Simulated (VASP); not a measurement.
# TiO₂: G0W0 on PBE, by k mesh

TiO₂, sheet, 3 atoms in the cell. PBE, GW; PAW potentials O_GW, Ti_sv_GW (PBE set).

| k mesh | Quasiparticle gap on the mesh (eV) | Gap of the starting point on the mesh (eV) | Quasiparticle gap at the zone centre (eV) | Starting gap at the zone centre (eV) | Correction of the gap between the band edges on the mesh (eV) | Time (s) |
|---|---|---|---|---|---|---|
| 3 × 3 × 1 | 5.37 | 2.83 | 5.37 | 2.83 | 2.54 | 37 |
| 9 × 9 × 1 | 5.01 | 2.73 | 5.13 | 2.88 | 2.28 | 170 |
| 12 × 12 × 1 | 4.94 | 2.71 | 5.09 | 2.88 | 2.24 | 404 |

Limits: the sum over empty states is short: their number is 0.6 times that of the plane waves under the response cutoff; the cell has 9 Å of vacuum and the Coulomb term isn't truncated, so periodic images screen the sheet, and a lone sheet's gap is wider.

## Input of the first row

INCAR.step1:
```
PREC = Accurate
ENCUT = 500
ISMEAR = 0
SIGMA = 0.05
LASPH = True
LREAL = False
GGA = PE
ALGO = Normal
EDIFF = 1E-8
NELM = 150
LWAVE = True
LCHARG = False
```

INCAR.step2, as INCAR.step1 but for:
```
- ALGO = Normal
- NELM = 150
+ ALGO = Exact
+ NELM = 1
+ ISTART = 1
+ NBANDS = 92
+ LOPTICS = True
```

INCAR.step3:
```
PREC = Accurate
ENCUT = 500
ISMEAR = 0
SIGMA = 0.05
LASPH = True
LREAL = False
GGA = PE
ALGO = EVGW0
NBANDS = 92
NBANDSGW = 16
ENCUTGW = 80
NOMEGA = 96
PRECFOCK = Fast
ISTART = 1
LWAVE = False
LCHARG = False
NELMGW = 1
OMEGAMAX = 20
```

KPOINTS:
```
k-points
0
Gamma
  3 3 1
```

POSCAR:
```
TiO2
1.0
    2.9946624030      0.0000000000      0.0000000000
    1.4973312015      2.5934537167      0.0000000000
    0.0000000000      0.0000000000     10.9352701430
O Ti
2 1
Direct
    0.0000000000      0.0000000000      0.5884875324
    0.6666666667      0.6666666667      0.4115124676
    0.3333333333      0.3333333333      0.5000000000
```

Commands (each step's output is kept before the next begins):
```
cat potpaw_PBE.64/O_GW/POTCAR potpaw_PBE.64/Ti_sv_GW/POTCAR > POTCAR
cp INCAR.step1 INCAR
mpirun -np 4 vasp_std > vasp.out
cp INCAR.step2 INCAR
mpirun -np 4 vasp_std > vasp.out
cp INCAR.step3 INCAR
mpirun -np 4 vasp_std > vasp.out
```

Changes of the last row against the first:
```
(all steps)
+ KPAR = 4
(KPOINTS)
-  3 3 1
+  12 12 1
```

VASP 6.6.1 took 37 s on 4 cores (Intel Xeon 6975P-C (Granite Rapids)), a shared host.
